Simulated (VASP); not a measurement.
# CrO2: structure and properties in VASP, part 2 of 8

Wanted: the relaxed cell of CrO2 and its properties. The start is a cell from a database of measured crystal structures.

VASP 6.6.1; AM05, spin-polarised from an antiferromagnetic start; plane waves and PAW (Cr_pv, O).

Still holding for the runs below: The magnetic state follows from one typed start and may not be the lowest. The k-mesh is coarse for a metal. Oxides and halides of Cr are often magnetic insulators, and a metal at this level, without U or exact exchange, may be an artefact.

So far. Step 3 (Full relaxation (AM05)): It ends with a largest force of 0.002 eV/Å and a pressure of -0.01 GPa. The volume lies -2.1 % from that of the database's start, which holds the thermal and zero-point expansion of its experiment.

### Step 4. Second relaxation

A relaxation keeps the plane waves of the cell it began with, so it is repeated from the new cell, on a basis made for it.

INCAR reads:

```
SYSTEM = CrO2
PREC = Accurate
ENCUT = 520
EDIFF = 1E-06
NELM = 100
ISMEAR = 0
SIGMA = 0.05
LREAL = .FALSE.
ALGO = Normal
GGA = AM
NBANDS = 33
ISPIN = 2
MAGMOM = 3 -3 0 0 0 0
LMAXMIX = 4
LORBIT = 11
LWAVE = .FALSE.
LCHARG = .FALSE.
KPAR = 2
IBRION = 2
NSW = 60
ISIF = 3
EDIFFG = -0.01
```

POSCAR reads:

```
CrO2
1.0
    4.4296416965      0.0000000000      0.0000000000
    0.0000000000      4.4296416965      0.0000000000
    0.0000000000      0.0000000000      2.8443898898
Cr O
2 4
Direct
    0.5000000000      0.5000000000      0.5000000000
    0.0000000000      0.0000000000      0.0000000000
    0.8049250753      0.1950749247      0.5000000000
    0.6950749247      0.6950749247      0.0000000000
    0.1950749247      0.8049250753      0.5000000000
    0.3049250753      0.3049250753      0.0000000000
```

KPOINTS reads:

```
Automatic mesh
0
Gamma
5 5 7
0 0 0
```

Potentials, in the order of the species: Cr_pv and O (PBE family, release 64).

Run with:

```
> mpirun -np 2 vasp_std
```

What it wrote:

```text
[banner, memory and clock lines left out]
running    2 mpi-ranks, on    1 nodes
 distrk:  each k-point on    1 cores,    2 groups
 distr:  one band on    1 cores,    1 groups

 POSCAR found type information on POSCAR CrO
 POSCAR found :  2 types and       6 ions
 [... a notice as in an earlier step ...]

 LDA part: xc-table for (Slater+PW92), standard interpolation
 POSCAR, INCAR and KPOINTS ok, starting setup
 FFT: planning ... GRIDC
 FFT: planning ... GRID_SOFT
 FFT: planning ... GRID
 WAVECAR not read
 entering main loop
       N       E                     dE             d eps       ncg     rms          rms(c)
DAV:   1     0.591116547621E+03    0.59112E+03   -0.26176E+04  3168   0.164E+03
DAV:   2    -0.128892743030E+02   -0.60401E+03   -0.55370E+03  3451   0.489E+02
DAV:   3    -0.647007191234E+02   -0.51811E+02   -0.50615E+02  3301   0.155E+02
DAV:   4    -0.658028127277E+02   -0.11021E+01   -0.10953E+01  3681   0.225E+01
DAV:   5    -0.658336592642E+02   -0.30847E-01   -0.30834E-01  4019   0.340E+00    0.450E+01
DAV:   6    -0.585932210529E+02    0.72404E+01   -0.72825E+01  3593   0.930E+01    0.367E+01
DAV:   7    -0.538288635990E+02    0.47644E+01   -0.52941E+01  3358   0.942E+01    0.193E+01
DAV:   8    -0.515727253863E+02    0.22561E+01   -0.55757E+00  3398   0.228E+01    0.728E+00
DAV:   9    -0.512598527502E+02    0.31287E+00   -0.80122E-01  3953   0.949E+00    0.252E+00
DAV:  10    -0.512741379465E+02   -0.14285E-01   -0.14113E-01  4015   0.268E+00    0.153E+00
DAV:  11    -0.512788021482E+02   -0.46642E-02   -0.16856E-02  3661   0.142E+00    0.867E-01
DAV:  12    -0.512740271828E+02    0.47750E-02   -0.64248E-03  3641   0.107E+00    0.335E-01
DAV:  13    -0.512737730024E+02    0.25418E-03   -0.19031E-03  4054   0.374E-01    0.117E-01
DAV:  14    -0.512737585499E+02    0.14452E-04   -0.13884E-04  3904   0.105E-01    0.674E-02
DAV:  15    -0.512737441280E+02    0.14422E-04   -0.45875E-05  3477   0.802E-02    0.333E-02
DAV:  16    -0.512737383020E+02    0.58260E-05   -0.30146E-05  3866   0.377E-02    0.122E-02
DAV:  17    -0.512737392417E+02   -0.93965E-06   -0.19939E-06  2590   0.131E-02
   1 F= -.51273739E+02 E0= -.51271942E+02  d E =-.512737E+02  mag=    -0.0000
 curvature:   0.00 expect dE= 0.000E+00 dE for cont linesearch  0.000E+00
 trial: gam= 0.00000 g(F)=  0.722E-06 g(S)=  0.701E-04 ort = 0.000E+00 (trialstep = 0.100E+01)
 search vector abs. value=  0.708E-04
 bond charge predicted
       N       E                     dE             d eps       ncg     rms          rms(c)
DAV:   1    -0.512744031321E+02   -0.66483E-03   -0.16524E-02  3197   0.127E+00    0.274E-01
DAV:   2    -0.512740187698E+02    0.38436E-03   -0.22624E-03  3198   0.662E-01    0.205E-01
DAV:   3    -0.512737130290E+02    0.30574E-03   -0.69436E-04  3749   0.371E-01    0.861E-02
DAV:   4    -0.512736695326E+02    0.43496E-04   -0.30745E-04  3281   0.156E-01    0.240E-02
DAV:   5    -0.512736672926E+02    0.22400E-05   -0.11297E-05  3362   0.276E-02    0.117E-02
DAV:   6    -0.512736664228E+02    0.86977E-06   -0.37383E-06  2629   0.134E-02
   2 F= -.51273666E+02 E0= -.51271874E+02  d E =0.728188E-04  mag=     0.0000
[...]
3 F= -.51273729E+02 E0= -.51271932E+02  d E =0.105635E-04  mag=     0.0000
 curvature:  -0.18 expect dE=-0.120E-04 dE for cont linesearch -0.970E-05
 ZBRENT: interpolating
 opt :   0.1924  next Energy=   -51.273734 (dE= 0.538E-05)
 bond charge predicted
       N       E                     dE             d eps       ncg     rms          rms(c)
DAV:   1    -0.512737564063E+02   -0.27181E-04   -0.45646E-04  3184   0.215E-01    0.459E-02
DAV:   2    -0.512737455055E+02    0.10901E-04   -0.63511E-05  3168   0.111E-01    0.345E-02
DAV:   3    -0.512737370192E+02    0.84863E-05   -0.19425E-05  3662   0.618E-02    0.143E-02
DAV:   4    -0.512737357145E+02    0.13047E-05   -0.85764E-06  3216   0.260E-02    0.405E-03
DAV:   5    -0.512737356449E+02    0.69590E-07   -0.30010E-07  1584   0.473E-03
   4 F= -.51273736E+02 E0= -.51271939E+02  d E =0.359672E-05  mag=     0.0000
 curvature:  -0.10 expect dE=-0.143E-05 dE for cont linesearch -0.871E-06
 trial: gam= 0.00000 g(F)=  0.120E-05 g(S)=  0.136E-04 ort =-0.253E-04 (trialstep = 0.838E+00)
 search vector abs. value=  0.148E-04
 reached required accuracy - stopping structural energy minimisation
```

The job ended after 1.7 min (2 MPI ranks of Intel Xeon Platinum 8488C (Sapphire Rapids), shared host; peak memory 0.45 GiB).

From OUTCAR (step 4):

```text
  LATTYP: Found a simple tetragonal cell.
 ALAT       =     4.4296416965
 C/A-ratio  =     0.6421264031

 Found     24 irreducible k-points:

   ENCUT  =  520.0 eV  38.22 Ry    6.18 a.u.   8.24  8.24  5.29*2*pi/ulx,y,z

   NELECT =      48.0000    total number of electrons

 E-fermi :   5.8707

 spin component 1
 k-point     1 :       0.0000    0.0000    0.0000
  band No.  band energies     occupation
    ...
     21       4.4726      1.00000
     22       4.7264      1.00000
     23       4.8461      1.00000
     24       5.0824      1.00000
     25       5.8075      0.96305
     26       6.3479      0.00000
     27       6.7064      0.00000
     28       7.8855      0.00000
     29       8.3165      0.00000
     30      10.0658      0.00000
    ...

 k-point     2 :       0.2000    0.0000    0.0000
  band No.  band energies     occupation
    ...
     20       3.7257      1.00000
     21       4.0473      1.00000
     22       4.6466      1.00000
     23       5.1179      1.00000
     24       5.3555      1.00000
     25       6.0750      0.00000
     26       6.7730      0.00000
     27       6.9407      0.00000
     28       8.1394      0.00000
     29       8.2249      0.00000
    ...

 k-point     3 :       0.4000    0.0000    0.0000
  band No.  band energies     occupation
    ...
     20       3.1426      1.00000
     21       3.8785      1.00000
     22       4.2353      1.00000
     23       5.3349      1.00000
     24       5.6752      1.00000
     25       6.4435      0.00000
     26       7.1297      0.00000
     27       7.3207      0.00000
     28       7.9356      0.00000
     29       8.9980      0.00000
    ...

 k-point     4 :       0.2000    0.2000    0.0000
  band No.  band energies     occupation
    ...
     20       3.6781      1.00000
     21       3.7322      1.00000
     22       4.6189      1.00000
     23       5.0902      1.00000
     24       5.2394      1.00000
     25       6.3344      0.00000
     26       6.4685      0.00000
     27       7.3303      0.00000
     28       8.1343      0.00000
     29       8.4738      0.00000
    ...

  Total        0.0163402      0.0163402      0.0340596      0.0000000      0.0000000      0.0000000
  in kB        0.4691908      0.4691908      0.9779809      0.0000000      0.0000000      0.0000000
  external PRESSURE =       0.6387875 kB  Pullay stress =       0.0000000 kB

  energy-cutoff  :      520.00
  volume of cell :       55.80
      direct lattice vectors                 reciprocal lattice vectors
     4.429228399 -0.000000000  0.000000000     0.225772959  0.000000000  0.000000000
    -0.000000000  4.429228399  0.000000000     0.000000000  0.225772959  0.000000000
     0.000000000  0.000000000  2.844222518     0.000000000  0.000000000  0.351589931

 POSITION                                       TOTAL-FORCE (eV/Angst)
 -----------------------------------------------------------------------------------
      2.21461      2.21461      1.42211         0.000000     -0.000000      0.000000
      0.00000      0.00000      0.00000         0.000000     -0.000000      0.000000
      3.56518      0.86404      1.42211        -0.001765      0.001765      0.000000
      3.07866      3.07866      0.00000         0.001765      0.001765      0.000000
      0.86404      3.56518      1.42211         0.001765     -0.001765     -0.000000
      1.35057      1.35057      0.00000        -0.001765     -0.001765     -0.000000
 -----------------------------------------------------------------------------------
    total drift:                                0.000000      0.000000     -0.000000

  FREE ENERGIE OF THE ION-ELECTRON SYSTEM (eV)
  ---------------------------------------------------
  free  energy   TOTEN  =       -51.2737356449 eV

  energy  without entropy=      -51.2701428263  energy(sigma->0) =      -51.27193924

 total charge
# of ion       s       p       d       tot
------------------------------------------
    1        0.368   6.498   4.112  10.978
    2        0.368   6.498   4.112  10.978
    3        1.569   3.457   0.000   5.026
    4        1.569   3.457   0.000   5.026
    5        1.569   3.457   0.000   5.026
    6        1.569   3.457   0.000   5.026
--------------------------------------------------
tot          7.013  26.823   8.225  42.061

 magnetization (x)
# of ion       s       p       d       tot
------------------------------------------
    1        0.007   0.015   1.707   1.729
    2       -0.007  -0.015  -1.707  -1.729
    3        0.001   0.033   0.000   0.034
    4       -0.001  -0.033   0.000  -0.034
    5        0.001   0.033   0.000   0.034
    6       -0.001  -0.033   0.000  -0.034
--------------------------------------------------
tot          0.000   0.000   0.000   0.000

[... 6 parts as in an earlier step ...]

[... 8 further parts left out ...]
```

CONTCAR:

```
CrO2
   1.00000000000000
     4.4292283990128833   -0.0000000000000000    0.0000000000000000
    -0.0000000000000000    4.4292283990128833    0.0000000000000000
     0.0000000000000000    0.0000000000000000    2.8442225181667871
  Cr              O
     2     4
Direct
     0.5000000000000000    0.5000000000000000    0.5000000000000000
     0.0000000000000000    0.0000000000000000    0.0000000000000000
     0.8049222137883139    0.1950777862116861    0.5000000000000000
     0.6950777862116861    0.6950777862116861    0.0000000000000000
     0.1950777862116861    0.8049222137883139    0.5000000000000000
     0.3049222137883140    0.3049222137883140    0.0000000000000000
```

Little changed from the start: no atom moved by 0.005 Å and no cell edge by 0.1 %.

This step gave:

* free energy (TOTEN): -51.2737 eV
* energy at zero smearing: -51.2719 eV
* Fermi energy: 5.871 eV
* pressure: 0.06388 GPa
* SCF cycles over all ionic steps: 34

It ends with a largest force of 0.002 eV/Å and a pressure of 0.06 GPa. The volume moved by only 0.02 %, so the volume is settled.

(Continued in part 3 of 8.)

[Lines on the potential files, build, host, timing and source positions are cut from VASP's logs without a mark.]

[Logs are printed without paths, hosts, clocks, repeated set-up lines and the standing remarks that a program may print on its own settings, such as how far it seeks lower states.]

[Hosts, paths, dates, database ids (printed as entryN), source tags and the programs' standing remarks are cut or masked in the printed files.]

[A measured line is paired with the nearest computed mode of its activity, which favours agreement.]

[In band tables of VASP the shares of atoms and orbitals are scaled to a sum of 1 inside the atoms' spheres.]
